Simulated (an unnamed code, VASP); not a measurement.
**TiS2: VASP beside the unnamed code**

Aim: how closely do two programs agree when they are given the same cell, functional and k mesh? The cell comes out of the VASP series on this material, whose earlier steps may have relaxed, scaled or displaced it; both programs get it as it stands.

Calculated with the unnamed code; plane waves, with VASP 6.6.1 beside it; band structure at HSE06.

## (1) Starting point

Symmetry: P-3m1, No. 164, trigonal system. The conventional cell has a = 3.412 Å, b = 3.412 Å, c = 5.695 Å, α = 90.00°, β = 90.00°, γ = 120.00°. Nearest to Ti lie 6 S at 2.42 Å. Nearest to S lie 3 Ti at 2.42 Å. Farther neighbours and most contacts between anions are not listed.

## (2) the unnamed code: band structure, HSE06

The unnamed code runs on its default PAW (the set named soft_2) files.

Levels along a path test the potential and the projectors away from the mesh points.

input.yaml reads:

```yaml
crystal:
  lattice:
    - [3.41200014, 0.0, 0.0]
    - [-1.70600007, 2.954878799, 0.0]
    - [0.0, 0.0, 5.695]
  atoms:
    - { symbol: Ti, position: [0.0, 0.0, 0.0] }
    - { symbol: S, position: [0.333333333, 0.666666667, 0.2482062138] }
    - { symbol: S, position: [0.666666667, 0.333333333, 0.7517937862] }
hamiltonian:
  xc: { exchange: pbe, correlation: pbe, exx: { coeff: 0.25, omega: 0.2 } }
  pseudopotentials: { kind: paw }
kpoints:
  mp_grid: { grid: [6, 6, 4] }
  band_path:
    path:
      - [0.0, 0.0, 0.0]
      - [0.42857, 0.0, 0.0]
      - [0.40476, 0.19048, 0.0]
      - [0.19048, 0.19048, 0.0]
      - [0.0, 0.0, 0.07143]
      - [0.0, 0.0, 0.5]
      - [0.42857, 0.0, 0.5]
      - [0.5, 0.0, 0.5]
      - [0.38095, 0.2381, 0.5]
      - [0.19048, 0.19048, 0.5]
      - [0.5, 0.0, 0.35714]
      - [0.33333, 0.33333, 0.0]
      - [0.33333, 0.33333, 0.5]
    npoints: 1
scf:
  occupations: { method: gaussian, width: 0.02 }
  n_extra_bands: 7
output:
  forces: true
  stress: true
  eigenvalues: true
  write_density: true
  write_potential: true
  elf: true
  volumetric_format: npy
```

On the command line:

```sh
$ dft run input.yaml --threads 4 --pin off --max-ram 9216MiB --backend cpu --events-out ev --progress --plain --runs-dir out
```

Numbers of over 12 decimals in the logs are rounded to 6 here.

The log of the run:

```text
Warning: output.stress: scf.convergence.dr2_threshold = 1e-7 eV (the SCF's general default) is looser than the 3e-10 eV advised for a printed stress (1e-10 eV for each atom of the cell: 3). What an SCF threshold leaves in a stress goes as its square root, and in the free energy as the threshold itself, and one threshold admits the most on a small cell: [figures from the program's tests cut] Set scf.convergence.dr2_threshold to 3e-10 eV or tighter. The threshold is an SCF's pass mark: one that does not reach it within its budget of iterations ends unconverged, or closes short of it on a stop that the run arms, and scf.convergence.dr2_threshold's page says what that costs each kind of run
Warning: output.stress: scf.exx.energy_threshold = 1e-6 eV is looser than the 3e-8 eV advised for a stress under a hybrid functional (1e-8 eV for each atom of the cell: 3). Every SCF of the exchange loop can meet its threshold on dr2 while the loop round them stops early: no threshold on dr2 bounds what that leaves in the stress. Set scf.exx.energy_threshold to 3e-8 eV or tighter. The threshold is the loop's pass mark: a loop that does not reach it within its budget of cycles ends unconverged, and scf.exx.energy_threshold's page has the law
scf.n_extra_bands = 7 over 12 filled bands (N_el = 24.0): the run solves 19 bands
Engine: dft, aarch64-unknown-linux-gnu
Pseudopotentials: kind: paw
Pseudopotential: Ti, paw, valence charge 12, recommended cutoff 420 eV (normal), Ti.paw
Pseudopotential: S, paw, valence charge 6, recommended cutoff 420 eV (normal), S.paw
Functional definition: unnamed
  parameter a_1 = 0.25
  parameter omega_1 = 0.2/angstrom
  exchange = pbe_x + (-a_1)*pbe_x_sr(omega_1) + a_1*exact_x_sr(omega_1)
  correlation = pbe_c
Crystal: 3 atoms, lattice volume = 57.417 Å³
Basis set: ecut = 420 eV, 1123 PW (Γ), exchange–correlation on 48×48×80 points (8 copies of the dense FFT grid, shifted against one another)
Bands: 19, of which v1, the nominal top of the filled ones, is band 12 counted from 1 (11 counted from 0)
Symmetry: 12 space group operations
Space group: P-3m1 (ITA 164), of the structure as read, at distance tolerance 3.9e-5 Å
k-points: 24 of 144
Non-local potential: Ti, projectors of the file, l = 0: 3, l = 1: 2, l = 2: 3, l = 3: 1
Non-local potential: S, projectors of the file, l = 0: 2, l = 1: 2, l = 2: 2
PAW form: soft (Blöchl's): semilocal exchange-correlation on the pseudo side does not see the compensation charge
PAW frozen core: Ti, regenerated for the run's functional, and the local potential with it (the file was generated under x = pbe(κ = 0.804, μ = 0.219515), c = pbe(β = 0.066725))
PAW frozen core: S, regenerated for the run's functional, and the local potential with it (the file was generated under x = pbe(κ = 0.804, μ = 0.219515), c = pbe(β = 0.066725))
PAW one-centre angular grid: Ti, 590 points (default); XC on 64 Gauss nodes
PAW one-centre angular grid: S, 110 points (default); XC on 64 Gauss nodes
Initial density: superposition of atomic densities (neutral atoms: chi_scale 0, normalization atom), corrected by the library's trained network
Initial wavefunctions: pseudopotential atomic-orbital guess
Functional: x = pbe(κ = 0.804, μ = 0.219515), c = pbe(β = 0.066725), warm-up for x = pbe(κ = 0.804, μ = 0.219515) + 0.25 (exact − pbe) at short range (hse, ω = 0.2 Å⁻¹), c = pbe(β = 0.066725)
SCF iter   1: F=—  HF=-4307.641318 eV  |F-HF|=—  |Δ(HF+E_count)|=         —  Δρ=4.05e-3  dr2=1.56e-2  ethr=1.77e-3  ⟨swp⟩=10.4  Hψ=2055  notcnv=0
preconditioner: auto → none  [insulator: Δε(μ)=0.060 eV  Ē_g=8.962 eV  σ=0.020 eV  W_gap=0.68  n_scr=10 (ndim 8)  ℏωp=19.6 eV  f_vac=0.009  D(μ)=1.15/eV (n_scr^D=2)]
SCF iter   2: F=—  HF=-4307.640038 eV  |F-HF|=—  |Δ(HF+E_count)|=   1.28e-3  Δρ=1.77e-3  dr2=3.08e-3  ethr=6.49e-5  ⟨swp⟩=4.0  Hψ=1024  notcnv=0  defer=29
iter 3 solved again at ethr=3.86e-8 eV; its pass at ethr=1.28e-5 eV (dr2=9.27e-6 eV) is discarded
SCF iter   3: F=—  HF=-4307.640019 eV  |F-HF|=—  |Δ(HF+E_count)|=   1.90e-5  Δρ=1.34e-4  dr2=8.79e-6  ethr=3.86e-8  ⟨swp⟩=4.4  Hψ=2281  notcnv=0  defer=6
SCF iter   4: F=—  HF=-4307.640026 eV  |F-HF|=—  |Δ(HF+E_count)|=   6.99e-6  Δρ=4.31e-5  dr2=2.16e-6  ethr=3.66e-8  ⟨swp⟩=3.2  Hψ=896  notcnv=0  defer=4
SCF iter   5: F=—  HF=-4307.640026 eV  |F-HF|=—  |Δ(HF+E_count)|=   3.99e-7  Δρ=1.77e-5  dr2=4.38e-7  ethr=8.99e-9  ⟨swp⟩=3.1  Hψ=895  notcnv=0  defer=4
SCF iter   6: F=—  HF=-4307.640026 eV  |F-HF|=—  |Δ(HF+E_count)|=   2.48e-8  Δρ=4.03e-6  dr2=1.44e-8  ethr=1.82e-9  ⟨swp⟩=3.0  Hψ=797  notcnv=0  defer=3
SCF iter   7: F=-4307.640026 eV  HF=-4307.640026 eV  |F-HF|=4.16e-10  |Δ(HF+E_count)|=   8.00e-9  Δρ=9.86e-7  dr2=8.65e-10  ethr=6.01e-11  ⟨swp⟩=3.9  Hψ=940  notcnv=0  defer=2
SCF 1 converged in 7 iterations: F = -4307.640026 eV  dr2 = 8.65e-10
  greatest PAW one-centre occupation: 0.999 electrons in one spin orbital (limit 2), on the Ti atom at site 0 (counted from 0), in its partial waves of l = 0
Initial density: handed on by an earlier stage of this run
Initial wavefunctions: those handed on with the density
Functional: x = pbe(κ = 0.804, μ = 0.219515) + 0.25 (exact − pbe) at short range (hse, ω = 0.2 Å⁻¹), c = pbe(β = 0.066725)
[...]
preconditioner: auto → none  [insulator: Δε(μ)=1.017 eV  Ē_g=10.884 eV  σ=0.020 eV  W_gap=1.00  n_scr=10 (ndim 8)  ℏωp=19.6 eV  f_vac=0.009  D(μ)=0.00/eV (n_scr^D=0)]
[...]
SCF 2 converged in 9 iterations: F = -4308.329116 eV  dr2 = 1.79e-8
  Residual-converged pass: ⟨swp⟩=3.0  Hψ=871  notcnv=0  max |occ|·‖R‖ = 6.0e-6 eV (tolerance 6.7e-6 eV)  dr2=1.83e-8  dr2_onsite=1.69e-9  max |Δocc| = 2.1e-108
hybrid outer 1: dexx = +2.982e-2 eV, tail = 3.17e-2 eV
Exchange kernel: α = 0.2500, screened, ω = 0.2000 Å⁻¹, Wigner–Seitz truncation, v(0) = 1128.8233 eV·Å³, q-mesh 6×6×4, nearest image of the exchange supercell L = 20.47 Å, pair-density grid 18×18×27, without the augmentation charges, whose exchange is taken in its separable form by FFT convolution over the k-point mesh (sized by the pseudopotential files, 20×20×40 at the most), smooth part of the exact exchange by density-matrix convolution
Frozen-core exchange: fock
[...]
preconditioner: auto → none  [insulator: Δε(μ)=0.471 eV  Ē_g=10.407 eV  σ=0.020 eV  W_gap=1.00  n_scr=10 (ndim 8)  ℏωp=19.6 eV  f_vac=0.009  D(μ)=0.00/eV (n_scr^D=0)]
[...]
SCF iter   4: F=-4308.367941 eV  HF=-4308.367942 eV  |F-HF|=1.36e-6  |Δ(HF+E_count)|=   5.39e-5  Δρ=5.13e-5  dr2=4.35e-6  ethr=8.38e-8  ⟨swp⟩=3.4  Hψ=1025  notcnv=0
SCF 3 stopped early in 4 iterations: F = -4308.367941 eV  dr2 = 4.35e-6
  Residual-converged pass: ⟨swp⟩=4.0  Hψ=1170  notcnv=0  max |occ|·‖R‖ = 6.4e-6 eV (tolerance 6.7e-6 eV)  dr2=4.36e-6  dr2_onsite=2.53e-7  max |Δocc| = 4.3e-104
hybrid outer 2: dexx = +3.855e-4 eV, tail = 4.53e-5 eV, Δε = 1.43e-1 eV (about 6.06e-3 eV left of the loop's levels), ΔF = 3.27e-1 eV/Å (tail 6.18e-2)
Exchange kernel: α = 0.2500, screened, ω = 0.2000 Å⁻¹, Wigner–Seitz truncation, v(0) = 1128.8233 eV·Å³, q-mesh 6×6×4, nearest image of the exchange supercell L = 20.47 Å, pair-density grid 18×18×27, without the augmentation charges, whose exchange is taken in its separable form by FFT convolution over the k-point mesh (sized by the pseudopotential files, 20×20×40 at the most), smooth part of the exact exchange by density-matrix convolution
Frozen-core exchange: fock
SCF iter   1: F=—  HF=-4308.367954 eV  |F-HF|=—  |Δ(HF+E_count)|=         —  Δρ=7.68e-5  dr2=4.34e-6  ethr=2.07e-7  ⟨swp⟩=5.2  Hψ=1164  notcnv=0
preconditioner: auto → none  [insulator: Δε(μ)=0.602 eV  Ē_g=10.494 eV  σ=0.020 eV  W_gap=1.00  n_scr=10 (ndim 8)  ℏωp=19.6 eV  f_vac=0.009  D(μ)=0.00/eV (n_scr^D=0)]
SCF iter   2: F=—  HF=-4308.367953 eV  |F-HF|=—  |Δ(HF+E_count)|=   9.51e-7  Δρ=7.43e-6  dr2=1.07e-7  ethr=1.73e-8  ⟨swp⟩=2.0  Hψ=744  notcnv=0
SCF iter   3: F=—  HF=-4308.367953 eV  |F-HF|=—  |Δ(HF+E_count)|=   4.61e-7  Δρ=5.91e-6  dr2=1.44e-8  ethr=7.03e-11  ⟨swp⟩=4.5  Hψ=1476  notcnv=0  defer=1
SCF iter   4: F=—  HF=-4308.367953 eV  |F-HF|=—  |Δ(HF+E_count)|=   2.90e-9  Δρ=1.31e-6  dr2=5.17e-9  ethr=3.91e-11  ⟨swp⟩=3.0  Hψ=888  notcnv=0
SCF iter   5: F=—  HF=-4308.367953 eV  |F-HF|=—  |Δ(HF+E_count)|=   2.17e-8  Δρ=1.64e-6  dr2=1.16e-9  ethr=3.42e-12  ⟨swp⟩=4.4  Hψ=1185  notcnv=0  defer=5
SCF iter   6: F=—  HF=-4308.367953 eV  |F-HF|=—  |Δ(HF+E_count)|=  2.40e-10  Δρ=3.31e-7  dr2=3.70e-10  ethr=3.42e-12  ⟨swp⟩=2.5  Hψ=766  notcnv=0  defer=2
SCF iter   7: F=—  HF=-4308.367953 eV  |F-HF|=—  |Δ(HF+E_count)|=  2.64e-11  Δρ=6.12e-8  dr2=2.84e-10  ethr=1.00e-12  ⟨swp⟩=3.0  Hψ=798  notcnv=0
Mixer restart at iter 7: flushing history
SCF iter   8: F=-4308.367953 eV  HF=-4308.367953 eV  |F-HF|=6.91e-11  |Δ(HF+E_count)|=   1.29e-9  Δρ=4.78e-7  dr2=1.13e-10  ethr=1.00e-12  ⟨swp⟩=3.0  Hψ=915  notcnv=0
SCF 4 converged in 8 iterations: F = -4308.367953 eV  dr2 = 1.13e-10
  Residual-converged pass: ⟨swp⟩=3.1  Hψ=891  notcnv=0  max |occ|·‖R‖ = 2.6e-7 eV (tolerance 2.7e-7 eV)  dr2=1.14e-10  dr2_onsite=1.23e-11  max |Δocc| = 8.3e-109
hybrid outer 3: dexx = +6.196e-7 eV, tail = 4.22e-8 eV, Δε = 3.03e-3 eV (about 5.91e-5 eV left of the loop's levels), ΔF = 2.82e-3 eV/Å (tail 7.90e-4)
NSCF: frozen V_eff on 13 k-points
hybrid SCF converged: 3 outer / 21 inner (+7 warm-up), last move |dexx| = 6.20e-7 eV, tail = 4.22e-8 eV
Stability not checked: this state was not tested for a lower state beside it, because the functional holds exact exchange (a hybrid, or Hartree-Fock), whose exchange loop this test does not read (fock_operator; see scf.lower_state_search)
Free energy (F): -4308.367953 eV
Frozen-core exchange: fock
Harris-Foulkes:  -4308.367953 eV  (|F-HF|=6.91e-11)
Internal energy: -4308.367953 eV  (E = F + TS)
E sigma→0 (E₀):  -4308.367953 eV
Fermi energy:    7.782171 eV
--- Per-component energies (eV) ---
  E_band       = -264.081815
  E_kinetic    = 484.317303
  E_local      = -1564.589004  (includes V_loc(G=0)·N_el)
  E_nonlocal   = 59.370648
  E_hartree    = 635.915500
  E_xc         = -235.312515
  E_vxc        = -239.060272  (∫ρ·V_xc dr)
  E_exx        = -62.468931  (= α·E_x^exact, valence–valence)
  E_paw        = -2241.165929  (= ΣΔE_a)
  E_vpaw       = -151.013457  (= ΣTr[D̂ρ^β])
  E_aug_tail   = 0.000132  (compensation charges beyond the density's cutoff)
  E_ewald      = -1384.076368
  E_core_change = -0.358789  (= ΣΔE_core)
  E_smearing   = -0.000000  (= −TS)
  E_closure    = -0.000000  (closes the sum)
  Σ components = -4308.367953   (vs F -4308.367953, Δ=0.00e0)
--- Forces (eV/Å), atoms counted from 1 ---
  atom   1  Ti     0.00000000    -0.00000000     0.00000000
  atom   2  S     -0.00000000    -0.00000000    -0.37699682
  atom   3  S      0.00000000     0.00000000     0.37699682
  max |Σ_I F_I| component: 5.55e-17 eV/Å
--- Stress (GPa, compression-positive) ---
       -0.610082       0.000000      -0.000000
        0.000000      -0.610082       0.000000
       -0.000000       0.000000      -0.409767
  P = ⅓ Tr σ = -0.5433 GPa (-5.433 kbar)
--- Band table (eV; the first three rows and the last of 24) ---
  k-point 0: bands = [... 8 lower, 4.1176, 7.3537, 7.4805, 7.4805, 8.6495, 8.6495, 9.2510, 11.7293, ... 3 higher]
  k-point 1: bands = [... 8 lower, 4.1402, 6.1405, 7.3875, 7.3875, 8.6425, 8.6425, 9.6741, 11.8890, ... 3 higher]
  k-point 2: bands = [... 8 lower, 4.1635, 4.7389, 7.2983, 7.2983, 8.6340, 8.6340, 9.8800, 12.0522, ... 3 higher]
  k-point 23: bands = [... 8 lower, 3.0170, 3.9787, 4.8459, 4.8459, 9.5393, 9.8858, 9.8858, 11.8529, ... 3 higher]
```

Elapsed: 57 s, on 4 threads of Arm Neoverse V1, shared host; peak memory 1.4 GiB; 3.6 min of CPU time.

(Part 1 of 2 ends here.)

[Lines on the potential files, build, host, timing and source positions are cut from VASP's logs without a mark.]

[Logs are printed without paths, hosts, clocks, repeated set-up lines and the standing remarks that a program may print on its own settings, such as how far it seeks lower states.]

[Hosts, paths, dates, database ids (printed as entryN), source tags and the programs' standing remarks are cut or masked in the printed files.]
